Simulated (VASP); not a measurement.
# SnS2 (Berndtite-2T): GW quasiparticle gap, part 2 of 3

Aim: the quasiparticle gap of SnS2 (Berndtite-2T), and what it costs to get it. The cell is of the CdI2 type, one of the forms listed for this formula. The start is a cell from a database of measured crystal structures.

VASP 6.6.1, plane waves and PAW; the level of theory is named at each step.

So far, gap on the k-mesh (eV): step 3 (empty bands, k-mesh 3×3×2) 1.89.

The database entry behind the starting cell differs from later determinations by our own check (c about 0.5 % short), so it need not match the best structure at ambient conditions.

## (4) G0W0, k-mesh 3×3×2

This step: G0W0 on PBE; plane waves and PAW (Sn_d_GW, S_GW) (VASP 6.6.1).

One pass of GW corrects the levels to first order, with G and W from the starting orbitals.

The input, INCAR:

```
SYSTEM = SnS2
PREC = Accurate
ENCUT = 300
ISMEAR = 0
SIGMA = 0.01
LREAL = .FALSE.
GGA = PE
NBANDS = 160
ALGO = EVGW0
NELMGW = 1
ENCUTGW = 100
NOMEGA = 48
PRECFOCK = Fast
NBANDSGW = 24
LWAVE = .FALSE.
LCHARG = .FALSE.
```

The input, POSCAR:

```
SnS2
1.0
    3.6390000000      0.0000000000      0.0000000000
   -1.8195000000      3.1514664444      0.0000000000
    0.0000000000      0.0000000000      5.8680000000
Sn S
1 2
Direct
    0.0000000000      0.0000000000      0.0000000000
    0.3333333333      0.6666666667      0.2500000000
    0.6666666667      0.3333333333      0.7500000000
```

The input, KPOINTS:

```
Automatic mesh
0
Gamma
3 3 2
0 0 0
```

The projector-augmented-wave data sets are Sn_d_GW and S_GW (PBE family, release 64).

Launch:

```sh
$ mpirun -np 8 vasp_std
```

The log of the run:

```text
[banner, memory and clock lines left out]
running    8 mpi-ranks, on    1 nodes
 distrk:  each k-point on    8 cores,    1 groups
 distr:  one band on    1 cores,    8 groups

 POSCAR found type information on POSCAR SnS
 POSCAR found :  2 types and       3 ions
 [... a notice as in an earlier step ...]

|                                                                             |
|           W    W    AA    RRRRR   N    N  II  N    N   GGGG   !!!           |
|           W    W   A  A   R    R  NN   N  II  NN   N  G    G  !!!           |
|           W    W  A    A  R    R  N N  N  II  N N  N  G       !!!           |
|           W WW W  AAAAAA  RRRRR   N  N N  II  N  N N  G  GGG   !            |
|           WW  WW  A    A  R   R   N   NN  II  N   NN  G    G                |
|           W    W  A    A  R    R  N    N  II  N    N   GGGG   !!!           |
|                                                                             |
|     The default for ENCUTGWSOFT is different in this version of VASP.       |
|     please manually set ENCUTGWSOFT =100 in the INCAR file.                 |
|                                                                             |

 LDA part: xc-table for (Slater+PW92), standard interpolation
 found WAVECAR, reading the header
 POSCAR, INCAR and KPOINTS ok, starting setup
 FFT: planning ... GRIDC
 FFT: planning ... GRID_SOFT
 FFT: planning ... GRID
 reading WAVECAR
 the WAVECAR file was read successfully
 initial charge from wavefunction
 available memory per node:     62.86 GB, setting MAXMEM to     64371

 The Fermi energy was updated, please check that it is located mid-gap
 values below the HOMO (VB) or above the LUMO (CB) will cause erroneous energies
 E-fermi :   4.8664

 calculate exact exchange contribution
 the WAVEDER file was read successfully
energies w=
    0.000    0.000    0.737    0.000    1.471    0.000    2.199    0.000
    2.918    0.000    3.628    0.000    4.326    0.000    5.011    0.000
    5.684    0.000    6.345    0.000    6.993    0.000    7.631    0.000
    8.260    0.000    8.882    0.000    9.498    0.000   10.110    0.000
   10.721    0.000   11.333    0.000   11.949    0.000   12.572    0.000
   13.204    0.000   13.850    0.000   14.512    0.000   15.195    0.000
   15.904    0.000   16.645    0.000   17.422    0.000   18.244    0.000
   19.120    0.000   20.058    0.000   21.073    0.000   22.177    0.000
   23.392    0.000   24.738    0.000   26.248    0.000   27.958    0.000
   29.920    0.000   32.202    0.000   34.896    0.000   38.135    0.000
   42.109    0.000   47.109    0.000   53.591    0.000   62.328    0.000
   74.731    0.000   93.676    0.000  126.088    0.000  193.918    0.000
 responsefunction array rank=     168
 LDA part: xc-table for (Slater+PW92), standard interpolation

 min. memory requirement per mpi rank     82.0 MB, per node    656.4 MB

 allocating   6 responsefunctions rank=   168
 shmem allocating  48 responsefunctions rank=   168
 response function shared by NCSHMEM nodes    1
 Doing            6  frequencies on each core in blocks of           48
NQ=   1    0.0000    0.0000    0.0000,
|.........|.........|.........|.........|.........|.........|.........|.........
 performed        114000 updates of chi_q(r,r)
 total number of BLAS operations         19.86 Gflops
NQ=   2    0.3333    0.0000    0.0000,
|.........|.........|.........|.........|.........|.........|.........|.........
 performed        321000 updates of chi_q(r,r)
 total number of BLAS operations         58.63 Gflops
NQ=   3    0.3333    0.3333    0.0000,
|.........|.........|.........|.........|.........|.........|.........|.........
 performed        466000 updates of chi_q(r,r)
 total number of BLAS operations         83.80 Gflops
NQ=   4    0.0000    0.0000    0.5000,
|.........|.........|.........|.........|.........|.........|.........|.........
 performed        580000 updates of chi_q(r,r)
 total number of BLAS operations        102.33 Gflops
NQ=   5    0.3333    0.0000    0.5000,
|.........|.........|.........|.........|.........|.........|.........|.........
 performed        787000 updates of chi_q(r,r)
 total number of BLAS operations        140.60 Gflops
NQ=   6    0.3333    0.3333    0.5000,
|.........|.........|.........|.........|.........|.........|.........|.........
 performed        932000 updates of chi_q(r,r)
 total number of BLAS operations        171.17 Gflops
 resolving degeneracies of screened two electron integrals

 calculate QP shifts <psi_nk| G(iteration)W_0 |psi_nk>: iteration 1
 entering main loop
```

Wall time 12 s (8 MPI ranks of Intel Xeon 6975P-C (Granite Rapids), shared host); peak memory 1.2 GiB; 75 s of CPU time.

OUTCAR, selected parts (step 4):

```text
The static configuration has the point symmetry D_3d.

 Found      6 irreducible k-points:

   k-points           NKPTS =      6   k-points in BZ     NKDIM =     18   number of bands    NBANDS=    160

   NELECT =      26.0000    total number of electrons

 E-fermi :   4.8664

 QP shifts <psi_nk| G(iteration)W_0 |psi_nk>: iteration 1
 for sc-GW calculations column KS-energies equals QP-energies in previous step
 and V_xc(KS)=  KS-energies - (<T + V_ion + V_H > + <T+V_H+V_ion>^1  + <V_x>^1)
 k-point   1 :       0.0000    0.0000    0.0000
  band No.  KS-energies  QP-energies   sigma(KS)   V_xc(KS)     V^pw_x(r,r')   Z            occupation Imag(sigma)
    ...
     10       3.2615       2.8441     -13.8978     -13.3310     -16.3082       0.7363       2.0000       0.1178
     11       3.5486       3.1823     -13.9192     -13.4171     -16.2283       0.7295       2.0000       0.1161
     12       3.5486       3.1823     -13.9192     -13.4171     -16.2283       0.7295       2.0000       0.1161
     13       3.9231       3.5439     -13.9962     -13.4803     -16.2416       0.7350       2.0000       0.1055
     14       5.8651       6.2710     -11.6998     -12.2285      -7.8638       0.7676       0.0000      -0.0766
     15       7.5391       7.8353     -10.0240     -10.4053      -5.6717       0.7768       0.0000      -0.1036
     16       9.3196       9.8064     -10.8443     -11.4806      -6.2251       0.7650       0.0000      -0.1493
     17       9.3196       9.8064     -10.8443     -11.4806      -6.2251       0.7650       0.0000      -0.1493
    ...

 k-point   2 :       0.3333    0.0000    0.0000
  band No.  KS-energies  QP-energies   sigma(KS)   V_xc(KS)     V^pw_x(r,r')   Z            occupation Imag(sigma)
    ...
     10       1.1807       0.6468     -12.6360     -11.9137     -15.5531       0.7392       2.0000       0.2754
     11       1.6493       1.1663     -13.2315     -12.5714     -16.0292       0.7317       2.0000       0.2094
     12       3.4393       3.0270     -13.4878     -12.9242     -15.7694       0.7315       2.0000       0.1135
     13       3.7065       3.3370     -13.9802     -13.4770     -16.2147       0.7343       2.0000       0.1077
     14       6.0317       6.4068     -11.5759     -12.0710      -7.9103       0.7577       0.0000      -0.0810
     15       8.5972       8.9454     -10.3586     -10.8097      -5.9386       0.7720       0.0000      -0.1215
     16      10.1049      10.6125     -10.9338     -11.6054      -6.2856       0.7559       0.0000      -0.1669
     17      10.2276      10.4567      -9.5364      -9.8341      -5.0616       0.7693       0.0000      -0.1364
    ...

 k-point   3 :       0.3333    0.3333    0.0000
  band No.  KS-energies  QP-energies   sigma(KS)   V_xc(KS)     V^pw_x(r,r')   Z            occupation Imag(sigma)
    ...
     10       0.3166      -0.2399     -12.6916     -11.9522     -15.6861       0.7526       2.0000       0.3391
     11       0.6586       0.0920     -12.8073     -12.0466     -15.7042       0.7448       2.0000       0.2914
     12       2.4882       2.0210     -12.8989     -12.2507     -15.4933       0.7208       2.0000       0.1732
     13       2.4882       2.0210     -12.8989     -12.2507     -15.4933       0.7208       2.0000       0.1732
     14       5.9417       6.2925     -11.2954     -11.7570      -7.8066       0.7598       0.0000      -0.0734
     15      10.8884      11.4546     -11.5381     -12.2920      -6.7047       0.7509       0.0000      -0.2158
     16      10.8884      11.4546     -11.5381     -12.2920      -6.7047       0.7509       0.0000      -0.2158
     17      11.6531      12.2472     -11.7071     -12.5064      -6.4663       0.7431       0.0000      -0.2854
    ...

[... 7 parts as in an earlier step ...]

[... 3 further parts left out ...]
```

This step gave:

```yaml
quasiparticle_gap_on_the_mesh: 2.638 eV
smallest_direct_quasiparticle_gap_on_the_mesh: 2.727 eV
gap_of_the_starting_orbitals_on_the_mesh: 1.887 eV
```

GW takes the gap from 1.887 to 2.638 eV. The mesh misses a band edge: at the starting level the path gave a gap 0.49 eV smaller. Spin-orbit coupling is left out. The value holds for 160 bands, ENCUTGW = 100 eV and this mesh, and isn't shown to be converged in them.

## (5) Ground state, k-mesh 6×6×4

This step: PBE; plane waves and PAW (Sn_d_GW, S_GW) (VASP 6.6.1).

The orbitals come from a self-consistent PBE run. EDIFF is tight for accurate orbitals, and a narrow smearing avoids fractional occupations.

The input, INCAR:

```
SYSTEM = SnS2
PREC = Accurate
ENCUT = 300
EDIFF = 1E-08
NELM = 100
ISMEAR = 0
SIGMA = 0.01
LREAL = .FALSE.
ALGO = Normal
GGA = PE
NBANDS = 19
LORBIT = 11
LWAVE = .TRUE.
LCHARG = .FALSE.
KPAR = 8
```

POSCAR is that of step 4.

The input, KPOINTS:

```
Automatic mesh
0
Gamma
6 6 4
0 0 0
```

Launch:

```sh
$ mpirun -np 8 vasp_std
```

The log of the run:

```text
[banner, memory and clock lines left out]
running    8 mpi-ranks, on    1 nodes
[...]
[... a notice as in an earlier step ...]

 LDA part: xc-table for (Slater+PW92), standard interpolation
 POSCAR, INCAR and KPOINTS ok, starting setup
[...]
entering main loop
       N       E                     dE             d eps       ncg     rms          rms(c)
DAV:   1     0.144809933433E+03    0.14481E+03   -0.87937E+03  1294   0.375E+03
DAV:   2    -0.115156689238E+01   -0.14596E+03   -0.14021E+03  1517   0.657E+02
DAV:   3    -0.132907743382E+02   -0.12139E+02   -0.12062E+02  1490   0.107E+02
DAV:   4    -0.136118523527E+02   -0.32108E+00   -0.32061E+00  1591   0.139E+01
[...]
DAV:  14    -0.130894787903E+02   -0.16159E-07   -0.32701E-07  1102   0.470E-03    0.524E-04
DAV:  15    -0.130894787441E+02    0.46183E-07   -0.42627E-08  1266   0.385E-03    0.103E-04
DAV:  16    -0.130894787351E+02    0.89749E-08   -0.41213E-09   743   0.655E-04
   1 F= -.13089479E+02 E0= -.13089479E+02  d E =-.140287E-71
 writing wavefunctions
```

Elapsed: 3.2 s, on 8 MPI ranks; peak memory 1.4 GiB.

OUTCAR, selected parts (step 5):

```text
  Total        1.6100094      1.6100094      1.4015315     -0.0000000      0.0000000      0.0000000
  in kB       38.3313527     38.3313527     33.3678789     -0.0000000      0.0000000      0.0000000
  external PRESSURE =      36.6768614 kB  Pullay stress =       0.0000000 kB

 POSITION                                       TOTAL-FORCE (eV/Angst)
 -----------------------------------------------------------------------------------
      0.00000      0.00000      0.00000        -0.000000      0.000000      0.000000
     -0.00000      2.10098      1.46700         0.000000     -0.000000      0.248876
      1.81950      1.05049      4.40100        -0.000000      0.000000     -0.248876
 -----------------------------------------------------------------------------------
    total drift:                               -0.000000      0.000000      0.000000

  FREE ENERGIE OF THE ION-ELECTRON SYSTEM (eV)
  ---------------------------------------------------
  free  energy   TOTEN  =       -13.0894787351 eV

  energy  without entropy=      -13.0894787351  energy(sigma->0) =      -13.08947874

[... 1 part as in an earlier step ...]

[... 2 further parts left out ...]
[key lines of the parts left out:]
E-fermi :   3.9955
```

This step gave:

* free energy (TOTEN): -13.09 eV
* Fermi energy: 3.995 eV
* pressure: 3.668 GPa
* gap on the k-mesh: 1.462 eV
* least direct gap on the k-mesh: 1.941 eV

The cell has a gap of 1.46 eV on this mesh and a pressure of +3.7 GPa, which holds the misfit of the given cell and coordinates with this functional, and any error of cutoff, mesh and data sets. Spin-orbit coupling is left out, which can shift or reorder these edges. Forces of up to 0.25 eV/Å remain in these settings.

## (6) Empty bands, k-mesh 6×6×4

The empty bands are made again, for the run that follows.

The input, INCAR:

```
SYSTEM = SnS2
PREC = Accurate
ENCUT = 300
ISMEAR = 0
SIGMA = 0.01
LREAL = .FALSE.
GGA = PE
NBANDS = 160
ALGO = Exact
NELM = 1
LWAVE = .TRUE.
LCHARG = .FALSE.
LOPTICS = .TRUE.
NEDOS = 1000
CSHIFT = 0.1
```

POSCAR is that of step 5.

KPOINTS is that of step 5.

Launch:

```sh
$ mpirun -np 8 vasp_std
```

The log of the run:

```text
[banner, memory and clock lines left out]
running    8 mpi-ranks, on    1 nodes
[...]
[... a notice as in an earlier step ...]

 LDA part: xc-table for (Slater+PW92), standard interpolation
 found WAVECAR, reading the header
  number of bands has changed, file:    19 present:   160
  trying to continue reading WAVECAR, but it might fail
 POSCAR, INCAR and KPOINTS ok, starting setup
[...]
reading WAVECAR
 random initialization beyond band           19
 the WAVECAR file was read successfully
 initial charge from wavefunction
 entering main loop
       N       E                     dE             d eps       ncg     rms          rms(c)
DIA:   1    -0.130894787495E+02   -0.13089E+02    0.00000E+00     0   0.000E+00
   1 F= -.13089479E+02 E0= -.13089479E+02  d E =-.287756E-20
 writing wavefunctions
 optical routines
 imaginary and real dielectric function
 recalculating local potential from charge density
 direction            1
 direction            2
 direction            3
```

It took 8.2 s on 8 MPI ranks; peak memory 1.4 GiB; 48 s of CPU time.

OUTCAR, selected parts (step 6):

```text
  Total        1.6102457      1.6102457      1.4017694      0.0000000      0.0000000      0.0000000
  in kB       38.3369787     38.3369787     33.3735423      0.0000000      0.0000000      0.0000000
  external PRESSURE =      36.6824999 kB  Pullay stress =       0.0000000 kB

 POSITION                                       TOTAL-FORCE (eV/Angst)
 -----------------------------------------------------------------------------------
      0.00000      0.00000      0.00000         0.000000      0.000000      0.000000
     -0.00000      2.10098      1.46700         0.000000     -0.000000      0.248861
      1.81950      1.05049      4.40100        -0.000000      0.000000     -0.248861
 -----------------------------------------------------------------------------------
    total drift:                               -0.000000      0.000000      0.000000

  FREE ENERGIE OF THE ION-ELECTRON SYSTEM (eV)
  ---------------------------------------------------
  free  energy   TOTEN  =       -13.0894787495 eV

  energy  without entropy=      -13.0894787495  energy(sigma->0) =      -13.08947875

[... 1 part as in an earlier step ...]

[... 2 further parts left out ...]
[key lines of the parts left out:]
E-fermi :   3.9319
```

(Part 2 of 3 ends here.)

[Lines on the potential files, build, host, timing and source positions are cut from VASP's logs without a mark.]

[Logs are printed without paths, hosts, clocks, repeated set-up lines and the standing remarks that a program may print on its own settings, such as how far it seeks lower states.]

[Hosts, paths, dates, database ids (printed as entryN), source tags and the programs' standing remarks are cut or masked in the printed files.]

[Pressures printed for these runs are not shown converged in the cutoff: they can be off by several GPa and have the wrong sign.]

[In band tables of VASP the shares of atoms and orbitals are scaled to a sum of 1 inside the atoms' spheres.]
